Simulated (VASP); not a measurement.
# A single sheet of MgAl2S4: relaxation and electronic structure

Aim: model a single sheet of MgAl2S4 by a slab and find how far its highest filled level lies below the vacuum.

Program: VASP 6.6.1. Level of theory: PBEsol; plane waves and PAW (S, Al, Mg). Results are calculated unless marked as measured.

### Step 1. Starting point

The cell holds 7 atoms: 4 S, 2 Al and 1 Mg. Its edges and angles: a = 3.715 Å, b = 3.715 Å, c = 24.038 Å, α = 90.0°, β = 90.0°, γ = 120.0°. It derives from MgAl2S4. 1 sheet cut from a layered arrangement of the crystal. Vacuum lies along c.

### Step 2. Relaxing the slab

All atoms relax at the fixed cell.

Input file INCAR:

```
SYSTEM = MgAl2S4
PREC = Normal
ENCUT = 300
EDIFF = 1E-05
NELM = 120
ISMEAR = 0
SIGMA = 0.05
LREAL = .FALSE.
ALGO = Fast
GGA = PS
NBANDS = 23
LORBIT = 11
LWAVE = .FALSE.
LCHARG = .FALSE.
KPAR = 4
IBRION = 2
NSW = 40
ISIF = 2
EDIFFG = -0.03
POTIM = 0.4
MAXMIX = 40
IDIPOL = 3
LDIPOL = .TRUE.
DIPOL = 0.5 0.5 0.5
```

Input file POSCAR:

```
MgAl2S4
1.0
    3.7152318600      0.0000000000      0.0000000000
   -1.8576159300      3.2174851720      0.0000000000
    0.0000000000      0.0000000000     24.0383722454
S Al Mg
4 2 1
Direct
    0.6666666670      0.3333333330      0.6879988410
    0.3333333330      0.6666666670      0.5574561320
    0.0000000000      0.0000000000      0.4425438680
    0.6666666670      0.3333333330      0.3120011590
    0.3333333330      0.6666666670      0.6477432610
    0.0000000000      0.0000000000      0.3522567390
    0.6666666670      0.3333333330      0.5000000000
```

Input file KPOINTS:

```
Automatic mesh
0
Gamma
9 9 1
0 0 0
```

PAW data sets: S, Al and Mg (PBE family, release 64).

Command:

```
mpirun -np 4 vasp_std
```

The log of the run:

```text
[banner, memory and clock lines left out]
running    4 mpi-ranks, on    1 nodes
 distrk:  each k-point on    1 cores,    4 groups
 distr:  one band on    1 cores,    1 groups

 POSCAR found type information on POSCAR S AlMg
 POSCAR found :  3 types and       7 ions
|                                                                             |
|               ----> ADVICE to this user running VASP <----                  |
|                                                                             |
|     You enforced a specific xc type in the INCAR file but a different       |
|     [... a line on the potential file left out ...]
|     I HOPE YOU KNOW WHAT YOU ARE DOING!                                     |
|                                                                             |

 LDA part: xc-table for (Slater+PW92), standard interpolation
 POSCAR, INCAR and KPOINTS ok, starting setup
 FFT: planning ... GRIDC
 FFT: planning ... GRID_SOFT
 FFT: planning ... GRID
 WAVECAR not read
 entering main loop
       N       E                     dE             d eps       ncg     rms          rms(c)
DAV:   1     0.158148048914E+03    0.15815E+03   -0.85364E+03   552   0.689E+02
DAV:   2    -0.157710734188E+02   -0.17392E+03   -0.16731E+03   844   0.171E+02
DAV:   3    -0.363561939828E+02   -0.20585E+02   -0.20445E+02   685   0.638E+01
DAV:   4    -0.370097783298E+02   -0.65358E+00   -0.65243E+00   706   0.140E+01
DAV:   5    -0.370344538525E+02   -0.24676E-01   -0.24672E-01   750   0.265E+00    0.105E+01
RMM:   6    -0.357646748938E+02    0.12698E+01   -0.20385E+00   552   0.532E+00    0.693E+00
RMM:   7    -0.356357365723E+02    0.12894E+00   -0.23825E+00   552   0.562E+00    0.251E+00
RMM:   8    -0.355789917858E+02    0.56745E-01   -0.53967E-01   552   0.307E+00    0.690E-01
RMM:   9    -0.355725746602E+02    0.64171E-02   -0.32556E-02   558   0.100E+00    0.195E-01
RMM:  10    -0.355737245026E+02   -0.11498E-02   -0.11826E-02   586   0.440E-01    0.132E-01
RMM:  11    -0.355736740492E+02    0.50453E-04   -0.20438E-03   554   0.238E-01    0.265E-02
RMM:  12    -0.355737490946E+02   -0.75045E-04   -0.52503E-04   668   0.118E-01    0.409E-02
RMM:  13    -0.355738037345E+02   -0.54640E-04   -0.59834E-05   475   0.370E-02    0.131E-02
RMM:  14    -0.355738703694E+02   -0.66635E-04   -0.50320E-05   459   0.262E-02    0.153E-02
RMM:  15    -0.355739261069E+02   -0.55737E-04   -0.17091E-05   375   0.183E-02    0.127E-02
RMM:  16    -0.355739659397E+02   -0.39833E-04   -0.73237E-06   363   0.122E-02    0.488E-03
RMM:  17    -0.355739783276E+02   -0.12388E-04   -0.21012E-06   315   0.631E-03    0.163E-03
RMM:  18    -0.355739838010E+02   -0.54735E-05   -0.18902E-06   315   0.550E-03
   1 F= -.35573984E+02 E0= -.35573984E+02  d E =-.355740E+02
 curvature:   0.00 expect dE= 0.000E+00 dE for cont linesearch  0.000E+00
 trial: gam= 0.00000 g(F)=  0.917E-03 g(S)=  0.000E+00 ort = 0.000E+00 (trialstep = 0.100E+01)
 search vector abs. value=  0.917E-03
 bond charge predicted
       N       E                     dE             d eps       ncg     rms          rms(c)
DAV:   1    -0.355746484279E+02   -0.67010E-03   -0.34207E-02   664   0.846E-01    0.110E-01
RMM:   2    -0.355739005315E+02    0.74790E-03   -0.17447E-03   552   0.223E-01    0.184E-01
RMM:   3    -0.355745627512E+02   -0.66222E-03   -0.52599E-04   553   0.114E-01    0.732E-02
RMM:   4    -0.355747348685E+02   -0.17212E-03   -0.27037E-04   553   0.754E-02    0.279E-02
RMM:   5    -0.355748004535E+02   -0.65585E-04   -0.47659E-05   482   0.374E-02    0.160E-02
RMM:   6    -0.355748062107E+02   -0.57572E-05   -0.14030E-05   366   0.194E-02
   2 F= -.35574806E+02 E0= -.35574806E+02  d E =-.822410E-03
[...]
3 F= -.35576135E+02 E0= -.35576135E+02  d E =-.215141E-02
[...]
4 F= -.35576596E+02 E0= -.35576596E+02  d E =-.461243E-03
[...]
5 F= -.35577806E+02 E0= -.35577806E+02  d E =-.167095E-02
 curvature:  -1.61 expect dE=-0.153E-02 dE for cont linesearch -0.747E-03
 ZBRENT: increasing intervall
 opt :   1.7536  next Energy=   -35.579312 (dE=-0.318E-02)
 bond charge predicted
       N       E                     dE             d eps       ncg     rms          rms(c)
DAV:   1    -0.355783101257E+02   -0.50902E-03   -0.19839E-01   580   0.207E+00    0.249E-01
RMM:   2    -0.355792147984E+02   -0.90467E-03   -0.79656E-03   552   0.521E-01    0.167E-01
RMM:   3    -0.355794481772E+02   -0.23338E-03   -0.12160E-03   574   0.220E-01    0.150E-01
RMM:   4    -0.355794114127E+02    0.36765E-04   -0.45267E-04   599   0.114E-01    0.131E-01
RMM:   5    -0.355793759335E+02    0.35479E-04   -0.19212E-04   585   0.639E-02    0.109E-01
RMM:   6    -0.355793745689E+02    0.13647E-05   -0.68190E-05   506   0.376E-02
   6 F= -.35579375E+02 E0= -.35579375E+02  d E =-.323936E-02
 curvature:  -3.24 expect dE=-0.264E-03 dE for cont linesearch -0.225E-03
 trial: gam=-0.02131 g(F)=  0.816E-04 g(S)=  0.000E+00 ort = 0.762E-03 (trialstep = 0.491E+00)
 search vector abs. value=  0.529E-04
 reached required accuracy - stopping structural energy minimisation
```

The job ended after 32 s (4 MPI ranks of Intel Xeon Platinum 8488C (Sapphire Rapids), shared host; peak memory 0.77 GiB).

The logs omit lines about the potential files and the build; timing stands in the text.

OUTCAR, selected parts (step 2):

```text
ion  position               nearest neighbor table
   1  0.667  0.333  0.688-   5 2.35   5 2.35   5 2.35
   2  0.333  0.667  0.557-   5 2.17   7 2.55   7 2.55   7 2.55
   3  0.000  0.000  0.443-   6 2.17   7 2.55   7 2.55   7 2.55
   4  0.667  0.333  0.312-   6 2.35   6 2.35   6 2.35
   5  0.333  0.667  0.648-   2 2.17   1 2.35   1 2.35   1 2.35
   6  0.000  0.000  0.352-   3 2.17   4 2.35   4 2.35   4 2.35
   7  0.667  0.333  0.500-   2 2.55   3 2.55   2 2.55   3 2.55   3 2.55   2 2.55

  LATTYP: Found a hexagonal cell.
 ALAT       =     3.7152318600
 C/A-ratio  =     6.4702212813

 Subroutine GETGRP returns: Found 12 space group operations
 (whereof  6 operations were pure point group operations)

The static configuration has the point symmetry C_3v.
 The point group associated with its full space group is D_3d.

 Found     12 irreducible k-points:

   k-points           NKPTS =     12   k-points in BZ     NKDIM =     12   number of bands    NBANDS=     23

   dimension x,y,z NGX =    16 NGY =   16 NGZ =  108
   dimension x,y,z NGXF=    32 NGYF=   32 NGZF=  216

   ENCUT  =  300.0 eV  22.05 Ry    4.70 a.u.   5.25  5.25 33.95*2*pi/ulx,y,z

   NELECT =      32.0000    total number of electrons

 k-points in reciprocal lattice and weights: Automatic mesh
   0.00000000  0.00000000  0.00000000       0.012
   0.11111111  0.00000000  0.00000000       0.074
   0.22222222 -0.00000000  0.00000000       0.074
   0.33333333 -0.00000000  0.00000000       0.074
   0.44444444 -0.00000000  0.00000000       0.074
   0.11111111  0.11111111  0.00000000       0.074
   0.22222222  0.11111111  0.00000000       0.148
   0.33333333  0.11111111  0.00000000       0.148
   0.44444444  0.11111111  0.00000000       0.074
   0.22222222  0.22222222  0.00000000       0.074
   0.33333333  0.22222222  0.00000000       0.148
   0.33333333  0.33333333  0.00000000       0.025

 dipolmoment           0.000000      0.000000     -0.000002 electrons x Angstroem

 average (electrostatic) potential at core
       1 -92.2581       2 -90.7410       3 -90.7410       4 -92.2581       5 -81.1105
       6 -81.1105       7 -40.6070

 E-fermi :  -0.5239

 k-point     1 :       0.0000    0.0000    0.0000
  band No.  band energies     occupation
    ...
     12      -2.3045      2.00000
     13      -1.2031      2.00000
     14      -1.2031      2.00000
     15      -0.7724      2.00000
     16      -0.7723      2.00000
     17       1.2682      0.00000
     18       1.5032      0.00000
     19       3.6889      0.00000
     20       4.0101      0.00000
     21       4.0846      0.00000
    ...

 k-point     2 :       0.1111    0.0000    0.0000
  band No.  band energies     occupation
    ...
     12      -2.2975      2.00000
     13      -1.6829      2.00000
     14      -1.3366      2.00000
     15      -1.1880      2.00000
     16      -0.8109      2.00000
     17       1.8690      0.00000
     18       2.0675      0.00000
     19       3.6294      0.00000
     20       3.7237      0.00000
     21       4.1406      0.00000
    ...

 k-point     3 :       0.2222   -0.0000    0.0000
  band No.  band energies     occupation
    ...
     12      -2.6450      2.00000
     13      -2.3358      2.00000
     14      -1.8985      2.00000
     15      -1.6218      2.00000
     16      -0.9443      2.00000
     17       2.1627      0.00000
     18       2.2600      0.00000
     19       3.4839      0.00000
     20       3.8690      0.00000
     21       4.5609      0.00000
    ...

  Total       -1.6884702     -1.6884702     -0.6773899      0.0000000      0.0000000      0.0000000
  in kB       -9.4144826     -9.4144826     -3.7769548      0.0000000      0.0000000      0.0000000
  external PRESSURE =      -7.5353067 kB  Pullay stress =       0.0000000 kB

  energy-cutoff  :      300.00
  volume of cell :      287.35
      direct lattice vectors                 reciprocal lattice vectors
     3.715231860  0.000000000  0.000000000     0.269162205  0.155400872  0.000000000
    -1.857615930  3.217485172  0.000000000     0.000000000  0.310801743  0.000000000
     0.000000000  0.000000000 24.038372245     0.000000000  0.000000000  0.041600155

 POSITION                                       TOTAL-FORCE (eV/Angst)
 -----------------------------------------------------------------------------------
      1.85762      1.07250     16.51116         0.000000      0.000000     -0.018226
     -0.00000      2.14499     13.38383        -0.000000     -0.000000     -0.020336
      3.71523      0.00000     10.65455         0.000000     -0.000000      0.020336
      1.85762      1.07250      7.52722        -0.000000     -0.000000      0.018226
     -0.00000      2.14499     15.55061         0.000000     -0.000000     -0.017638
     -1.85762      3.21749      8.48777        -0.000000      0.000000      0.017638
      1.85762      1.07250     12.01919         0.000000     -0.000000     -0.000000
 -----------------------------------------------------------------------------------
    total drift:                                0.000029     -0.000015      0.000028

  FREE ENERGIE OF THE ION-ELECTRON SYSTEM (eV)
  ---------------------------------------------------
  free  energy   TOTEN  =       -35.5793745689 eV

  energy  without entropy=      -35.5793745689  energy(sigma->0) =      -35.57937457

 reached required accuracy - stopping structural energy minimisation

 vacuum level on the upper side and lower side of the slab         4.276         4.278

 total charge
# of ion       s       p       d       tot
------------------------------------------
    1        1.320   2.427   0.000   3.747
    2        1.312   2.496   0.000   3.807
    3        1.312   2.496   0.000   3.807
    4        1.320   2.427   0.000   3.747
    5        0.375   0.359   0.000   0.734
    6        0.375   0.359   0.000   0.734
    7        0.145   0.144   0.045   0.334
--------------------------------------------------
tot          6.160  10.708   0.045  16.912

[... 3 further parts left out ...]
```

CONTCAR:

```
MgAl2S4
   1.00000000000000
     3.7152318599999998    0.0000000000000000    0.0000000000000000
    -1.8576159299999999    3.2174851719999999    0.0000000000000000
     0.0000000000000000    0.0000000000000000   24.0383722454000015
  S               Al              Mg
     4     2     1
Direct
     0.6666666670000012    0.3333333329999988    0.6868666733613412
     0.3333333329999988    0.6666666670000012    0.5567691907491783
     1.0000000000000000    0.0000000000000000    0.4432308092508217
     0.6666666670000012    0.3333333329999988    0.3131333266386588
     0.3333333329999988    0.6666666670000012    0.6469076187338961
     0.0000000000000000    1.0000000000000000    0.3530923812661039
     0.6666666670000012    0.3333333329999988    0.5000000000000000
```

The gap is read on the k-mesh alone, so it is an upper bound where the band edges lie off the mesh. The PAW data sets were made with PBE, which is usual practice but a small mismatch for other functionals. The run keeps the 12 symmetry operations of its start, so it cannot find a distortion of lower symmetry.

The steps of the relaxation:

```tsv
step	energy less that of the first step (eV)	largest force (eV/Å)
1	0.0000	0.0806
2	-0.0008	0.0635
3	-0.0022	0.1573
4	-0.0026	0.1452
5	-0.0038	0.1029
6	-0.0054	0.0203
```

The atoms that moved most (Å):

```tsv
atom	dx	dy	dz	length
S4	0.000	0.000	0.027	0.027
S1	0.000	0.000	-0.027	0.027
Al5	0.000	0.000	-0.020	0.020
Al6	0.000	0.000	0.020	0.020
S2	0.000	0.000	-0.017	0.017
S3	0.000	0.000	0.017	0.017
```

The relaxed structure:

```xyz
7
Lattice="3.7152 0.0000 0.0000 -1.8576 3.2175 0.0000 0.0000 0.0000 24.0384" Properties=species:S:1:pos:R:3
S     1.8576    1.0725   16.5112
S     0.0000    2.1450   13.3838
S     0.0000    0.0000   10.6545
S     1.8576    1.0725    7.5272
Al    0.0000    2.1450   15.5506
Al    0.0000    0.0000    8.4878
Mg    1.8576    1.0725   12.0192
```

Numbers from this step:

| Property | Result |
| --- | --- |
| electronic cycles | 44 |
| electrons | 32 |
| free energy (TOTEN) | -35.58 eV |
| Fermi energy | -0.5239 eV |
| labelled metallic, from the levels on this mesh | no |
| dipole moment | 0, 0, -2.00e-6 e·Å |
| gap on the k-mesh | 2.040 eV |
| least direct gap on the k-mesh | 2.040 eV |

The run ended after 6 ionic steps, 0.005 eV below its first step, once the forces on the free atoms met EDIFFG = -0.03.

Only the dipole across the slab is computed (IDIPOL = 3); zeros along the plane are no results.

[end of part 1 of 2]

[Lines on the potential files, build, host, timing and source positions are cut from VASP's logs without a mark.]

[Logs are printed without paths, hosts, clocks, repeated set-up lines and the standing remarks that a program may print on its own settings, such as how far it seeks lower states.]

[Hosts, paths, dates, database ids (printed as entryN), source tags and the programs' standing remarks are cut or masked in the printed files.]

[In band tables of VASP the shares of atoms and orbitals are scaled to a sum of 1 inside the atoms' spheres.]

[Runs that stopped without an error message from VASP are left out.]
